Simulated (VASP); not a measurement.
# Sb2Ru: the band gap up a ladder of functionals, part 4 of 5

Which functional reproduces the measured band gap of Sb2Ru, and what does it cost? The start is a cell from a database of measured crystal structures.

VASP 6.6.1, plane waves and PAW; the level of theory is named at each step.

Still holding for the runs below: Spin-orbit coupling is off here; with elements this heavy it splits and shifts levels by tenths of an eV or more.

So far. Step 5 (Bands with TB-mBJ, k 3×2×4): The gap is 0.17 eV, indirect, from R to a point between the labelled ones. LDA gave none; the cost is about the same. Step 6 (Bands with TPSS, k 3×2×4): There is no gap at this level; the bands overlap by 0.04 eV.

## 8. Bands with HSE06, k 3×2×4

This step: HSE06; plane waves and PAW (Sb, Ru_pv) (VASP 6.6.1).

HSE06 mixes in a quarter of exact exchange at short range, at far higher cost; in semiconductors this cures much of the gap error, while metals seldom gain.

Contents of INCAR:

```
SYSTEM = Sb2Ru
PREC = Accurate
ENCUT = 400
EDIFF = 1E-06
NELM = 100
ISMEAR = 0
SIGMA = 0.02
LREAL = .FALSE.
ALGO = Normal
LHFCALC = .TRUE.
AEXX = 0.25
GGA = PE
HFSCREEN = 0.2
LASPH = .TRUE.
NBANDS = 30
PRECFOCK = Fast
LORBIT = 11
LWAVE = .FALSE.
LCHARG = .FALSE.
KPAR = 2
```

Contents of POSCAR:

```
Sb2Ru
1.0
    5.9514000000      0.0000000000      0.0000000000
    0.0000000000      6.6743000000      0.0000000000
    0.0000000000      0.0000000000      3.1790000000
Sb Ru
4 2
Direct
    0.1812000000      0.3590000000      0.0000000000
    0.8188000000      0.6410000000      0.0000000000
    0.6812000000      0.1410000000      0.5000000000
    0.3188000000      0.8590000000      0.5000000000
    0.0000000000      0.0000000000      0.0000000000
    0.5000000000      0.5000000000      0.5000000000
```

Contents of KPOINTS:

```
Automatic mesh
0
Gamma
3 2 4
0 0 0
```

Contents of KPOINTS_OPT:

```
Line mode
6
Line-mode
Reciprocal
  0.00000000   0.00000000   0.00000000 GAMMA
  0.00000000   0.00000000   0.50000000 X

  0.00000000   0.00000000   0.50000000 X
  0.50000000   0.00000000   0.50000000 S

  0.50000000   0.00000000   0.50000000 S
  0.50000000   0.00000000   0.00000000 Y

  0.50000000   0.00000000   0.00000000 Y
  0.00000000   0.00000000   0.00000000 GAMMA

  0.00000000   0.00000000   0.00000000 GAMMA
  0.00000000   0.50000000   0.00000000 Z

  0.00000000   0.50000000   0.00000000 Z
  0.00000000   0.50000000   0.50000000 U

  0.00000000   0.50000000   0.50000000 U
  0.50000000   0.50000000   0.50000000 R

  0.50000000   0.50000000   0.50000000 R
  0.50000000   0.50000000   0.00000000 T

  0.50000000   0.50000000   0.00000000 T
  0.00000000   0.50000000   0.00000000 Z

  0.50000000   0.00000000   0.00000000 Y
  0.50000000   0.50000000   0.00000000 T

  0.00000000   0.50000000   0.50000000 U
  0.00000000   0.00000000   0.50000000 X

  0.50000000   0.00000000   0.50000000 S
  0.50000000   0.50000000   0.50000000 R
```

PAW data sets: Sb and Ru_pv (PBE family, release 64).

The WAVECAR or CHGCAR of an earlier step is read.

The run is started by

```
mpirun -np 8 vasp_std
```

What it wrote:

```text
[banner, memory and clock lines left out]
running    8 mpi-ranks, on    1 nodes
[...]
|                                                                             |
|           W    W    AA    RRRRR   N    N  II  N    N   GGGG   !!!           |
|           W    W   A  A   R    R  NN   N  II  NN   N  G    G  !!!           |
|           W    W  A    A  R    R  N N  N  II  N N  N  G       !!!           |
|           W WW W  AAAAAA  RRRRR   N  N N  II  N  N N  G  GGG   !            |
|           WW  WW  A    A  R   R   N   NN  II  N   NN  G    G                |
|           W    W  A    A  R    R  N    N  II  N    N   GGGG   !!!           |
|                                                                             |
|     For optimal performance we recommend to set                             |
|       NCORE = 2 up to number-of-cores-per-socket                            |
|     NCORE specifies how many cores store one orbital (NPAR=cpu/NCORE).      |
|     This setting can greatly improve the performance of VASP for DFT.       |
[...]
1 F= -.44845637E+02 E0= -.44845637E+02  d E =-.182333E-36
 Start KPOINTS_OPT (optional k-point list driver)
k-point batch [1-12\72]
       N       E                     dE             ncg
DAV:   1     0.183240900311E+04   -0.12137E+05      936
DAV:   2    -0.281122312836E+04   -0.46436E+04      864
DAV:   3    -0.314571510696E+04   -0.33449E+03      888
DAV:   4    -0.315941951266E+04   -0.13704E+02      880
DAV:   5    -0.315975868959E+04   -0.33918E+00      992
DAV:   6    -0.315976719083E+04   -0.85012E-02     1048
DAV:   7    -0.315976744433E+04   -0.25350E-03     1016
DAV:   8    -0.315976745346E+04   -0.91309E-05      576
DAV:   9    -0.315976745386E+04   -0.39834E-06      536
[...]
k-point batch [61-72\72]
       N       E                     dE             ncg
DAV:   1     0.175807310502E+04   -0.16968E+05      944
DAV:   2    -0.277324262457E+04   -0.45313E+04      856
DAV:   3    -0.312080768836E+04   -0.34757E+03      888
DAV:   4    -0.313734698789E+04   -0.16539E+02      896
DAV:   5    -0.313778029677E+04   -0.43331E+00     1000
DAV:   6    -0.313779280901E+04   -0.12512E-01     1032
DAV:   7    -0.313779322955E+04   -0.42054E-03      952
DAV:   8    -0.313779324494E+04   -0.15383E-04      616
DAV:   9    -0.313779324573E+04   -0.79364E-06      552
```

It took 19 min on 8 MPI ranks of AMD EPYC 7R43, shared host; peak memory 2.1 GiB; 2.5 h of CPU time.

OUTCAR, selected parts (step 8):

```text
 POSITION                                       TOTAL-FORCE (eV/Angst)
 -----------------------------------------------------------------------------------
      1.07839      2.39607      0.00000         0.050036      0.058072      0.000000
      4.87301      4.27823      0.00000        -0.050036     -0.058072      0.000000
      4.05409      0.94108      1.58950         0.050036     -0.058072      0.000000
      1.89731      5.73322      1.58950        -0.050036      0.058072     -0.000000
      0.00000      0.00000      0.00000         0.000000      0.000000      0.000000
      2.97570      3.33715      1.58950         0.000000      0.000000      0.000000
 -----------------------------------------------------------------------------------
    total drift:                                0.000002     -0.000000      0.000001

  FREE ENERGIE OF THE ION-ELECTRON SYSTEM (eV)
  ---------------------------------------------------
  free  energy   TOTEN  =       -44.8456371588 eV

  energy  without entropy=      -44.8456371588  energy(sigma->0) =      -44.84563716

[... 1 part as in an earlier step ...]

[... 2 further parts left out ...]
[key lines of the parts left out:]
E-fermi :   9.1963
```

The k-mesh is coarse for exact exchange; levels may shift by about 0.1 eV on a finer one.

Electronic bands along the path, in eV, zero at the valence-band top; v1 is the highest filled band, c1 the lowest empty one:

```tsv
point	v4	v3	v2	v1	c1	c2	c3	c4
Γ	-1.46	-1.27	-1.24	-0.96	2.36	3.07	4.23	4.76
0.40 of the way	-1.66	-1.35	-1.33	-1.07	0.72	2.30	2.39	3.51
X	-1.73	-1.73	-0.99	-0.99	1.21	1.21	2.75	2.75
0.60 of the way	-1.90	-1.90	-0.92	-0.92	1.52	1.52	2.52	2.52
S	-1.71	-1.71	-1.27	-1.27	1.77	1.77	2.49	2.49
0.60 of the way	-1.89	-1.89	-0.57	-0.57	2.40	2.40	3.32	3.32
Y	-1.36	-1.36	-0.94	-0.94	3.51	3.51	4.73	4.73
0.40 of the way	-1.35	-1.31	-1.12	-0.65	2.79	3.58	3.86	4.51
Γ	-1.46	-1.27	-1.24	-0.96	2.36	3.07	4.23	4.76
0.60 of the way	-1.34	-1.34	-0.96	-0.77	2.58	2.89	3.59	4.25
Z	-1.38	-1.38	-0.80	-0.80	3.02	3.02	3.57	3.57
0.60 of the way	-1.88	-1.88	-0.45	-0.45	1.07	1.07	2.61	2.61
U	-2.23	-2.23	-0.20	-0.20	1.19	1.19	1.52	1.52
0.40 of the way	-1.92	-1.92	-0.44	-0.44	1.29	1.29	2.24	2.24
R	-2.08	-2.08	0.00	0.00	1.34	1.34	3.08	3.08
0.40 of the way	-1.29	-1.29	-0.75	-0.75	1.13	1.13	2.53	2.53
T	-1.25	-1.25	-0.93	-0.93	1.97	1.97	5.06	5.06
0.40 of the way	-1.29	-1.29	-1.28	-1.28	2.33	2.33	4.85	4.85
Z	-1.38	-1.38	-0.80	-0.80	3.02	3.02	3.57	3.57
jump to Y	-1.36	-1.36	-0.94	-0.94	3.51	3.51	4.73	4.73
0.40 of the way	-1.32	-1.32	-1.15	-1.15	2.96	2.96	5.08	5.08
T	-1.25	-1.25	-0.93	-0.93	1.97	1.97	5.06	5.06
jump to U	-2.23	-2.23	-0.20	-0.20	1.19	1.19	1.52	1.52
0.40 of the way	-1.61	-1.61	-0.97	-0.97	1.19	1.19	2.04	2.04
X	-1.73	-1.73	-0.99	-0.99	1.21	1.21	2.75	2.75
jump to S	-1.71	-1.71	-1.27	-1.27	1.77	1.77	2.49	2.49
```

Of the projections kept (Sb, Ru), the largest for each band there; the rest of the weight can lie on other orbitals:

```tsv
point	v4	v3	v2	v1	c1	c2	c3	c4
Γ	Ru 0.72	Ru 0.99	Ru 0.99	Ru 0.92	Ru 0.81	Sb 0.92	Sb 0.96	Sb 0.96
X	Ru 0.64	Ru 0.64	Ru 0.72	Ru 0.72	Ru 0.86	Ru 0.86	Ru 0.72	Ru 0.72
S	Sb 0.80	Sb 0.80	Ru 0.81	Ru 0.81	Ru 0.90	Ru 0.90	Ru 0.75	Ru 0.75
Y	Ru 0.98	Ru 0.98	Sb 0.60	Sb 0.60	Sb 0.72	Sb 0.72	Sb 0.52	Sb 0.52
Γ	Ru 0.72	Ru 0.99	Ru 0.99	Ru 0.92	Ru 0.81	Sb 0.92	Sb 0.96	Sb 0.96
Z	Ru 0.97	Ru 0.97	Ru 0.68	Ru 0.68	Sb 0.63	Sb 0.63	Ru 0.54	Ru 0.54
```

The gap is 0.52 eV, indirect. LDA gave none; this run took 18 times the core time, on fewer points of the path.

## 9. Bands with HSE03, k 3×2×4

This step: HSE03; plane waves and PAW (Sb, Ru_pv) (VASP 6.6.1).

HSE03, as typed here, screens exact exchange more strongly than HSE06 (HFSCREEN 0.3 against 0.2).

Changes to INCAR since step 8:

```diff
@@ -12,3 +12,3 @@
 GGA = PE
-HFSCREEN = 0.2
+HFSCREEN = 0.3
 LASPH = .TRUE.
```

POSCAR is that of step 8.

KPOINTS is that of step 8.

KPOINTS_OPT is that of step 8.

The run is started by

```
mpirun -np 8 vasp_std
```

What it wrote:

```text
[banner, memory and clock lines left out]
running    8 mpi-ranks, on    1 nodes
[...]
[... a notice as in an earlier step ...]

 LDA part: xc-table for (Slater+PW92), standard interpolation
 [... a notice as in an earlier step ...]

 found WAVECAR, reading the header
  number of bands has changed, file:    30 present:    32
  trying to continue reading WAVECAR, but it might fail
 POSCAR, INCAR and KPOINTS ok, starting setup
[...]
reading WAVECAR
 random initialization beyond band           30
 the WAVECAR file was read successfully
 initial charge from wavefunction
 entering main loop
       N       E                     dE             d eps       ncg     rms          rms(c)
DAV:   1    -0.430574133490E+02   -0.43057E+02   -0.67239E+00   768   0.125E+01    0.321E+01
DAV:   2    -0.430860395406E+02   -0.28626E-01   -0.25531E-01   888   0.371E+00    0.208E+01
DAV:   3    -0.430822487251E+02    0.37908E-02   -0.28869E-02   864   0.126E+00    0.125E+01
[...]
1 F= -.43079735E+02 E0= -.43079735E+02  d E =-.969274E-34
 Start KPOINTS_OPT (optional k-point list driver)
k-point batch [1-12\72]
       N       E                     dE             ncg
DAV:   1     0.186817439826E+04   -0.12101E+05      936
DAV:   2    -0.271696113915E+04   -0.45851E+04      872
DAV:   3    -0.304201893294E+04   -0.32506E+03      904
DAV:   4    -0.305496185817E+04   -0.12943E+02      880
DAV:   5    -0.305526438108E+04   -0.30252E+00      992
DAV:   6    -0.305527263912E+04   -0.82580E-02     1040
DAV:   7    -0.305527291073E+04   -0.27160E-03     1048
DAV:   8    -0.305527292040E+04   -0.96674E-05      576
DAV:   9    -0.305527292080E+04   -0.40805E-06      536
[...]
k-point batch [61-72\72]
       N       E                     dE             ncg
DAV:   1     0.179307506477E+04   -0.16933E+05      944
DAV:   2    -0.267802108404E+04   -0.44711E+04      856
DAV:   3    -0.301691369989E+04   -0.33889E+03      896
DAV:   4    -0.303333145096E+04   -0.16418E+02      904
DAV:   5    -0.303376052337E+04   -0.42907E+00     1000
DAV:   6    -0.303377266537E+04   -0.12142E-01     1008
DAV:   7    -0.303377307614E+04   -0.41077E-03     1008
DAV:   8    -0.303377309172E+04   -0.15578E-04      640
DAV:   9    -0.303377309250E+04   -0.78253E-06      552
```

Run time: 21 min. Hardware: 8 MPI ranks; peak memory 2 GiB.

Parts of OUTCAR (step 9):

```text
 POSITION                                       TOTAL-FORCE (eV/Angst)
 -----------------------------------------------------------------------------------
      1.07839      2.39607      0.00000         0.044111      0.037147      0.000000
      4.87301      4.27823      0.00000        -0.044111     -0.037147     -0.000000
      4.05409      0.94108      1.58950         0.044111     -0.037147      0.000000
      1.89731      5.73322      1.58950        -0.044111      0.037147      0.000000
      0.00000      0.00000      0.00000         0.000000     -0.000000      0.000000
      2.97570      3.33715      1.58950         0.000000     -0.000000      0.000000
 -----------------------------------------------------------------------------------
    total drift:                                0.000001     -0.000001      0.000002

  FREE ENERGIE OF THE ION-ELECTRON SYSTEM (eV)
  ---------------------------------------------------
  free  energy   TOTEN  =       -43.0797350999 eV

  energy  without entropy=      -43.0797350999  energy(sigma->0) =      -43.07973510

[... 2 parts as in an earlier step ...]

[... 1 further part left out ...]
[key lines of the parts left out:]
E-fermi :   9.2976
```

Electronic bands along the path, in eV, zero at the valence-band top; v1 is the highest filled band, c1 the lowest empty one:

```tsv
point	v4	v3	v2	v1	c1	c2	c3	c4
Γ	-1.43	-1.21	-1.18	-0.93	2.18	2.89	4.04	4.56
0.40 of the way	-1.62	-1.32	-1.32	-1.04	0.57	2.12	2.21	3.32
X	-1.70	-1.70	-0.96	-0.96	1.02	1.02	2.55	2.55
0.60 of the way	-1.86	-1.86	-0.90	-0.90	1.32	1.32	2.33	2.33
S	-1.69	-1.69	-1.24	-1.24	1.55	1.55	2.31	2.31
0.60 of the way	-1.83	-1.83	-0.56	-0.56	2.22	2.22	3.13	3.13
Y	-1.29	-1.29	-0.93	-0.93	3.32	3.32	4.53	4.53
0.40 of the way	-1.28	-1.24	-1.09	-0.65	2.61	3.39	3.67	4.31
Γ	-1.43	-1.21	-1.18	-0.93	2.18	2.89	4.04	4.56
0.60 of the way	-1.27	-1.27	-0.94	-0.75	2.39	2.72	3.40	4.05
Z	-1.31	-1.31	-0.78	-0.78	2.84	2.84	3.37	3.37
0.60 of the way	-1.85	-1.85	-0.45	-0.45	0.90	0.90	2.42	2.42
U	-2.20	-2.20	-0.19	-0.19	0.99	0.99	1.34	1.34
0.40 of the way	-1.88	-1.88	-0.44	-0.44	1.08	1.08	2.07	2.07
R	-2.02	-2.02	0.00	0.00	1.14	1.14	2.90	2.90
0.40 of the way	-1.27	-1.27	-0.73	-0.73	0.95	0.95	2.35	2.35
T	-1.18	-1.18	-0.92	-0.92	1.79	1.79	4.85	4.85
0.40 of the way	-1.26	-1.26	-1.22	-1.22	2.15	2.15	4.65	4.65
Z	-1.31	-1.31	-0.78	-0.78	2.84	2.84	3.37	3.37
jump to Y	-1.29	-1.29	-0.93	-0.93	3.32	3.32	4.53	4.53
0.40 of the way	-1.25	-1.25	-1.14	-1.14	2.79	2.79	4.86	4.86
T	-1.18	-1.18	-0.92	-0.92	1.79	1.79	4.85	4.85
jump to U	-2.20	-2.20	-0.19	-0.19	0.99	0.99	1.34	1.34
0.40 of the way	-1.58	-1.58	-0.97	-0.97	1.00	1.00	1.87	1.87
X	-1.70	-1.70	-0.96	-0.96	1.02	1.02	2.55	2.55
jump to S	-1.69	-1.69	-1.24	-1.24	1.55	1.55	2.31	2.31
```

Of the projections kept (Sb, Ru), the largest for each band there; the rest of the weight can lie on other orbitals:

```tsv
point	v4	v3	v2	v1	c1	c2	c3	c4
Γ	Ru 0.73	Ru 0.99	Ru 0.99	Ru 0.92	Ru 0.81	Sb 0.92	Sb 0.96	Sb 0.96
X	Ru 0.65	Ru 0.65	Ru 0.74	Ru 0.74	Ru 0.86	Ru 0.86	Ru 0.71	Ru 0.71
S	Sb 0.80	Sb 0.80	Ru 0.81	Ru 0.81	Ru 0.90	Ru 0.90	Ru 0.75	Ru 0.75
Y	Ru 0.98	Ru 0.98	Sb 0.59	Sb 0.59	Sb 0.72	Sb 0.72	Sb 0.52	Sb 0.52
Γ	Ru 0.73	Ru 0.99	Ru 0.99	Ru 0.92	Ru 0.81	Sb 0.92	Sb 0.96	Sb 0.96
Z	Ru 0.97	Ru 0.97	Ru 0.69	Ru 0.69	Sb 0.62	Sb 0.62	Ru 0.54	Ru 0.54
```

The gap is 0.37 eV, indirect. LDA gave none; this run took 20 times the core time, on fewer points of the path.

[end of part 4 of 5]

[Lines on the potential files, build, host, timing and source positions are cut from VASP's logs without a mark.]

[Logs are printed without paths, hosts, clocks, repeated set-up lines and the standing remarks that a program may print on its own settings, such as how far it seeks lower states.]

[Hosts, paths, dates, database ids (printed as entryN), source tags and the programs' standing remarks are cut or masked in the printed files.]

[A measured line is paired with the nearest computed mode of its activity, which favours agreement.]

[In band tables of VASP the shares of atoms and orbitals are scaled to a sum of 1 inside the atoms' spheres.]
